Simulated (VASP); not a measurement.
# CaC2 (CaC2 (C2/c)) (C2/c) in VASP: vibrations by perturbation theory with PBEsol

Aim: the vibrations by perturbation theory of CaC2 (CaC2 (C2/c)) with PBEsol.

Everything below comes from runs of VASP 6.6.1. Logs are shortened: lines on timing, memory, paths and dates and some standing lists are left out, and cuts for length are marked.

### Step 1. The cell of the first run

Symmetry: C2/c, No. 15, monoclinic system. Conventional cell: a = 6.519 Å, b = 4.084 Å, c = 7.290 Å, α = 90.00°, β = 106.07°, γ = 90.00°. Ca (site symmetry 2) has 10 C at 2.54 to 3.07 Å within 3.4 Å. C (site symmetry 1) has 1 C at 1.26 Å within 1.7 Å.

### Step 2. Vibrations by perturbation theory, PBEsol

Contents of INCAR:

```
ALGO     = Normal         # electronic algorithm
EDIFF    = 1E-8           # SCF threshold, eV
ENCUT    = 520            # plane-wave cutoff, eV
GGA      = PS             # functional
IBRION   = 8              # ionic algorithm
ISIF     = 2              # what is computed and relaxed
ISMEAR   = 0              # smearing method
LASPH    = T              # aspherical terms in the spheres
LCHARG   = T              # write CHGCAR
LEPSILON = T              # dielectric tensor by DFPT
LREAL    = F              # projectors in reciprocal space
LWAVE    = F              # write WAVECAR
NBANDS   = 27             # bands
NELM     = 60             # most SCF steps
NSW      = 1              # ionic steps
PREC     = Accurate       # precision mode
SIGMA    = 0.01           # smearing width, eV
```

Contents of KPOINTS:

```
k-points
0
Gamma
  7 7 4
```

Contents of POSCAR:

```
CaC2
1.0
    3.2592100606     -2.0419188804      0.0358894914
    3.2592100606      2.0419188804      0.0358894914
   -2.0955360460      0.0000000000      6.9824705308
Ca C
2 4
Direct
    0.1719944352      0.8280055648      0.7500000000
    0.8280055648      0.1719944352      0.2500000000
    0.4248331216      0.1453999710      0.5607426266
    0.8546000290      0.5751668784      0.9392573734
    0.1453999710      0.4248331216      0.0607426266
    0.5751668784      0.8546000290      0.4392573734
```

Potentials or basis: VASP PAW PBE potentials, release 64 (Ca_sv, C).

The run is started by

```console
$ cat potpaw_PBE.64/Ca_sv/POTCAR potpaw_PBE.64/C/POTCAR > POTCAR
$ mpirun -np 1 vasp_std > vasp.out
```

OUTCAR:

```text
EDIFF = 1E-8
   ENCUT = 520
   GGA = PS
   IBRION = 8
   ISIF = 2
   ISMEAR = 0
   LASPH = T
   LEPSILON = T
   LREAL = F
   NELM = 60
   NSW = 1
   PREC = Accurate

 ion  position               nearest neighbor table
   1  0.172  0.828  0.750-   4 2.54   3 2.54   4 2.61   3 2.61
   2  0.828  0.172  0.250-   6 2.54   5 2.54   6 2.61   5 2.61
   3  0.425  0.145  0.561-   6 1.26   1 2.54   1 2.61
   4  0.855  0.575  0.939-   5 1.26   1 2.54   1 2.61
   5  0.145  0.425  0.061-   4 1.26   2 2.54   2 2.61
   6  0.575  0.855  0.439-   3 1.26   2 2.54   2 2.61

  LATTYP: Found a base centered monoclinic cell.
 ALAT       =     6.5188153141
 B/A-ratio  =     0.6264693144
 C/A-ratio  =     1.1183230926
 COS(beta)  =    -0.2768841509

  Lattice vectors:

 A1 = (   3.2592100606,  -2.0419188804,   0.0358894914)
 A2 = (   3.2592100606,   2.0419188804,   0.0358894914)
 A3 = (  -2.0955360460,   0.0000000000,   6.9824705308)

Analysis of symmetry for initial positions (statically):
=====================================================================
 Subroutine PRICEL returns:
 Original cell was already a primitive cell.

 Routine SETGRP: Setting up the symmetry group for a
 base centered monoclinic supercell.

 Subroutine GETGRP returns: Found  4 space group operations
 (whereof  2 operations were pure point group operations)
 out of a pool of  4 trial point group operations.

The static configuration has the point symmetry S_2 .
 The point group associated with its full space group is C_2h.

Analysis of symmetry for dynamics (positions and initial velocities):
=====================================================================
 Subroutine PRICEL returns:
 Original cell was already a primitive cell.

 Routine SETGRP: Setting up the symmetry group for a
 base centered monoclinic supercell.

 Subroutine GETGRP returns: Found  4 space group operations
 (whereof  2 operations were pure point group operations)
 out of a pool of  4 trial point group operations.

The dynamic configuration has the point symmetry S_2 .
 The point group associated with its full space group is C_2h.

 Subroutine INISYM returns: Found  4 space group operations
 (whereof  2 operations are pure point group operations),
 and found     1 'primitive' translations

----------------------------------------------------------------------------------------

                                     Primitive cell

  volume of cell :      93.2444

[... 975 lines left out ...]
  x     0.00000     0.00000     0.00000     0.00000     0.00000     0.00000
  y     0.00000     0.00000     0.00000     0.00000     0.00000     0.00000
  z     0.00000     0.00000     0.00000     0.00000     0.00000     0.00000

 PIEZOELECTRIC TENSOR (including local field effects)  for field in x, y, z        (C/m^2)
          XX          YY          ZZ          XY          YZ          ZX
  --------------------------------------------------------------------------------
  x     0.00000     0.00000     0.00000     0.00000     0.00000     0.00000
  y     0.00000     0.00000     0.00000     0.00000     0.00000     0.00000
  z     0.00000     0.00000     0.00000     0.00000     0.00000     0.00000

 BORN EFFECTIVE CHARGES (including local field effects) (in |e|, cummulative output)
 ---------------------------------------------------------------------------------
 ion    1
    1     2.28616     0.00000     0.03405
    2     0.00000     2.23738     0.00000
    3    -0.08636     0.00000     2.30556
 ion    2
    1     2.28616     0.00000     0.03405
    2     0.00000     2.23738     0.00000
    3    -0.08636     0.00000     2.30556
 ion    3
    1    -1.14308     0.01666    -0.01703
    2     0.05892    -1.11869     0.10549
    3     0.04318     0.03431    -1.15278
 ion    4
    1    -1.14308    -0.01666    -0.01703
    2    -0.05892    -1.11869    -0.10549
    3     0.04318    -0.03431    -1.15278
 ion    5
    1    -1.14308    -0.01666    -0.01703
    2    -0.05892    -1.11869    -0.10549
    3     0.04318    -0.03431    -1.15278
 ion    6
    1    -1.14308     0.01666    -0.01703
    2     0.05892    -1.11869     0.10549
    3     0.04318     0.03431    -1.15278

 INTERNAL STRAIN TENSOR FOR ION    6 for displacements in x,y,z  (eV/Angst):
          X           Y           Z          XY          YZ          ZX
  --------------------------------------------------------------------------------
  x     0.65947     7.26776     7.35385    -0.27432     7.45118    -1.47287
  y    -0.01609    30.35174    30.92955     6.85483    31.82894     6.93606
  z    -1.15643    32.04909    25.86115     6.64449    30.02997     7.11289

 SECOND DERIVATIVES (NOT SYMMETRIZED)
 ------------------------------------
               1X          1Y          1Z          2X          2Y          2Z          3X          3Y          3Z          4X          4Y          4Z          5X          5Y          5Z          6X          6Y          6Z
  1X    -4.058270    0.000000   -0.144273    0.126799    0.000000   -0.248977    1.833347    0.437201    0.107415    1.833347   -0.437201    0.107415    0.132389    0.099364    0.089210    0.132389   -0.099364    0.089210
  1Y     0.000000   -4.799158    0.000000    0.000000    0.099561    0.000000    0.266655    2.063247    0.603123   -0.266655    2.063247   -0.603123   -0.042230    0.286551    0.293444    0.042230    0.286551   -0.293444
  1Z    -0.143764    0.000000   -7.253942   -0.247164    0.000000    3.220455    0.071395    0.411979    2.739958    0.071395   -0.411979    2.739958    0.124068   -0.000699   -0.723214    0.124068    0.000699   -0.723214
  2X     0.126799    0.000000   -0.248977   -4.058270    0.000000   -0.144273    0.132389   -0.099364    0.089210    0.132389    0.099364    0.089210    1.833347   -0.437201    0.107415    1.833347    0.437201    0.107415
  2Y     0.000000    0.099561    0.000000    0.000000   -4.799158    0.000000    0.042230    0.286551   -0.293444   -0.042230    0.286551    0.293444   -0.266655    2.063247   -0.603123    0.266655    2.063247    0.603123
  2Z    -0.247164    0.000000    3.220455   -0.143764    0.000000   -7.253942    0.124068    0.000699   -0.723214    0.124068   -0.000699   -0.723214    0.071395   -0.411979    2.739958    0.071395    0.411979    2.739958
  3X     1.833274    0.270509    0.068237    0.111344    0.043120    0.124261   -4.230173   -8.829297   -8.416895    0.314056    0.174133   -0.030782    0.084094   -0.159214   -0.055383    1.887404    8.500750    8.310563
  3Y     0.443728    2.061848    0.425846   -0.103483    0.282434   -0.000947   -8.828207  -42.333871  -37.693141   -0.173425    0.044535   -0.124742    0.160111    0.155711    0.068538    8.501275   39.789344   37.324446
  3Z     0.100760    0.590770    2.754237    0.090517   -0.306606   -0.744860   -8.413909  -37.678197  -39.429035   -0.028504    0.121572    0.549539   -0.057662   -0.049406    0.798757    8.308798   37.321868   36.071362
  4X     1.833274   -0.270509    0.068237    0.111344   -0.043120    0.124261    0.314056   -0.174133   -0.030782   -4.230173    8.829297   -8.416895    1.887404   -8.500750    8.310563    0.084094    0.159214   -0.055383
  4Y    -0.443728    2.061848   -0.425846    0.103483    0.282434    0.000947    0.173425    0.044535    0.124742    8.828207  -42.333871   37.693141   -8.501275   39.789344  -37.324446   -0.160111    0.155711   -0.068538
  4Z     0.100760   -0.590770    2.754237    0.090517    0.306606   -0.744860   -0.028504   -0.121572    0.549539   -8.413909   37.678197  -39.429035    8.308798  -37.321868   36.071362   -0.057662    0.049406    0.798757
  5X     0.111344   -0.043120    0.124261    1.833274   -0.270509    0.068237    0.084094    0.159214   -0.055383    1.887404   -8.500750    8.310563   -4.230173    8.829297   -8.416895    0.314056   -0.174133   -0.030782
  5Y     0.103483    0.282434    0.000947   -0.443728    2.061848   -0.425846   -0.160111    0.155711   -0.068538   -8.501275   39.789344  -37.324446    8.828207  -42.333871   37.693141    0.173425    0.044535    0.124742
  5Z     0.090517    0.306606   -0.744860    0.100760   -0.590770    2.754237   -0.057662    0.049406    0.798757    8.308798  -37.321868   36.071362   -8.413909   37.678197  -39.429035   -0.028504   -0.121572    0.549539
  6X     0.111344    0.043120    0.124261    1.833274    0.270509    0.068237    1.887404    8.500750    8.310563    0.084094   -0.159214   -0.055383    0.314056    0.174133   -0.030782   -4.230173   -8.829297   -8.416895
  6Y    -0.103483    0.282434   -0.000947    0.443728    2.061848    0.425846    8.501275   39.789344   37.324446    0.160111    0.155711    0.068538   -0.173425    0.044535   -0.124742   -8.828207  -42.333871  -37.693141
  6Z     0.090517   -0.306606   -0.744860    0.100760    0.590770    2.754237    8.308798   37.321868   36.071362   -0.057662   -0.049406    0.798757   -0.028504    0.121572    0.549539   -8.413909  -37.678197  -39.429035

 Eigenvectors and eigenvalues of the dynamical matrix
 ----------------------------------------------------

   1 f  =   56.709762 THz   356.317946 2PiTHz 1891.634058 cm-1   234.532627 meV
             X         Y         Z           dx          dy          dz
      1.687558  1.339522  5.272742    -0.002323    0.000000   -0.009433
      2.735326 -1.339522  1.781507     0.002323   -0.000000    0.009433
      0.683453 -0.570580  3.935834     0.078874    0.356294    0.341740
      2.691663 -0.570580  6.609651     0.078874   -0.356294    0.341740
      1.731221  0.570580  0.444599    -0.078874    0.356294   -0.341740
      3.739431  0.570580  3.118415    -0.078874   -0.356294   -0.341740
[... 145 lines left out ...]
  18 f/i=    0.025557 THz     0.160582 2PiTHz    0.852504 cm-1     0.105697 meV
             X         Y         Z           dx          dy          dz
      1.687558  1.339522  5.272742     0.470120   -0.000000    0.300427
      2.735326 -1.339522  1.781507     0.470120   -0.000000    0.300427
      0.683453 -0.570580  3.935834     0.259055   -0.001045    0.165089
      2.691663 -0.570580  6.609651     0.259055    0.001045    0.165089
      1.731221  0.570580  0.444599     0.259055    0.001045    0.165089
      3.739431  0.570580  3.118415     0.259055   -0.001045    0.165089

--------------------------------------------------------------------------------------------------------

 MACROSCOPIC STATIC DIELECTRIC TENSOR IONIC CONTRIBUTION
 ------------------------------------------------------
           5.329121     0.000000    -0.483547
           0.000000     4.364244     0.000000
          -0.483547     0.000000     5.405150
 ------------------------------------------------------

 ELASTIC MODULI CONTR FROM IONIC RELAXATION (kBar)
 Direction    XX          YY          ZZ          XY          YZ          ZX
 --------------------------------------------------------------------------------
 XX         -50.9725    -16.6762    -75.1201     -0.0000      0.0000     60.0593
 YY         -16.6762  -1160.0158   -757.6347      0.0000      0.0000   -255.4454
 ZZ         -75.1201   -757.6347   -918.8214      0.0000      0.0000    -70.5839
 XY          -0.0000      0.0000      0.0000   -271.7928    -57.8396      0.0000
 YZ           0.0000      0.0000      0.0000    -57.8396   -992.1910      0.0000
 ZX          60.0593   -255.4454    -70.5839      0.0000     -0.0000   -310.8045
 --------------------------------------------------------------------------------

 PIEZOELECTRIC TENSOR IONIC CONTR  for field in x, y, z        (C/m^2)
          XX          YY          ZZ          XY          YZ          ZX
  --------------------------------------------------------------------------------
  x     0.00000     0.00000     0.00000    -0.00000     0.00000     0.00000
  y    -0.00000     0.00000    -0.00000     0.00000    -0.00000     0.00000
  z     0.00000    -0.00000     0.00000    -0.00000     0.00000    -0.00000
```

Wall time 54 min (1 thread of Intel Xeon 6975P-C (Granite Rapids), shared host); peak memory 0.71 GiB.

What came out:

```
Electronic dielectric tensor (diagonal)                 : 3.83, 4.30, 4.20
Born charges (mean of the diagonal)                     : Ca +2.28; C -1.14 e
Highest phonon frequency at Γ, LO-TO splitting left out : 1892 cm⁻¹
```

Phonon frequencies in cm⁻¹ (negative: imaginary):
```tsv
q point	frequencies
(0.000, 0.000, 0.000)	-1 0 0 79 176 194 230 237 243 254 254 291 297 302 331 343 1888 1892
```

Electronic dielectric tensor:
```
3.83 0.00 0.14
0.00 4.30 0.00
0.14 0.00 4.20
```

Born effective charge tensors (e):
atom 1, Ca
```
 2.29  0.00  0.03
 0.00  2.24  0.00
-0.09  0.00  2.31
```
atom 2, Ca
```
 2.29  0.00  0.03
 0.00  2.24  0.00
-0.09  0.00  2.31
```
atom 3, C
```
-1.14  0.02 -0.02
 0.06 -1.12  0.11
 0.04  0.03 -1.15
```
atom 4, C
```
-1.14 -0.02 -0.02
-0.06 -1.12 -0.11
 0.04 -0.03 -1.15
```
atom 5, C
```
-1.14 -0.02 -0.02
-0.06 -1.12 -0.11
 0.04 -0.03 -1.15
```
atom 6, C
```
-1.14  0.02 -0.02
 0.06 -1.12  0.11
 0.04  0.03 -1.15
```
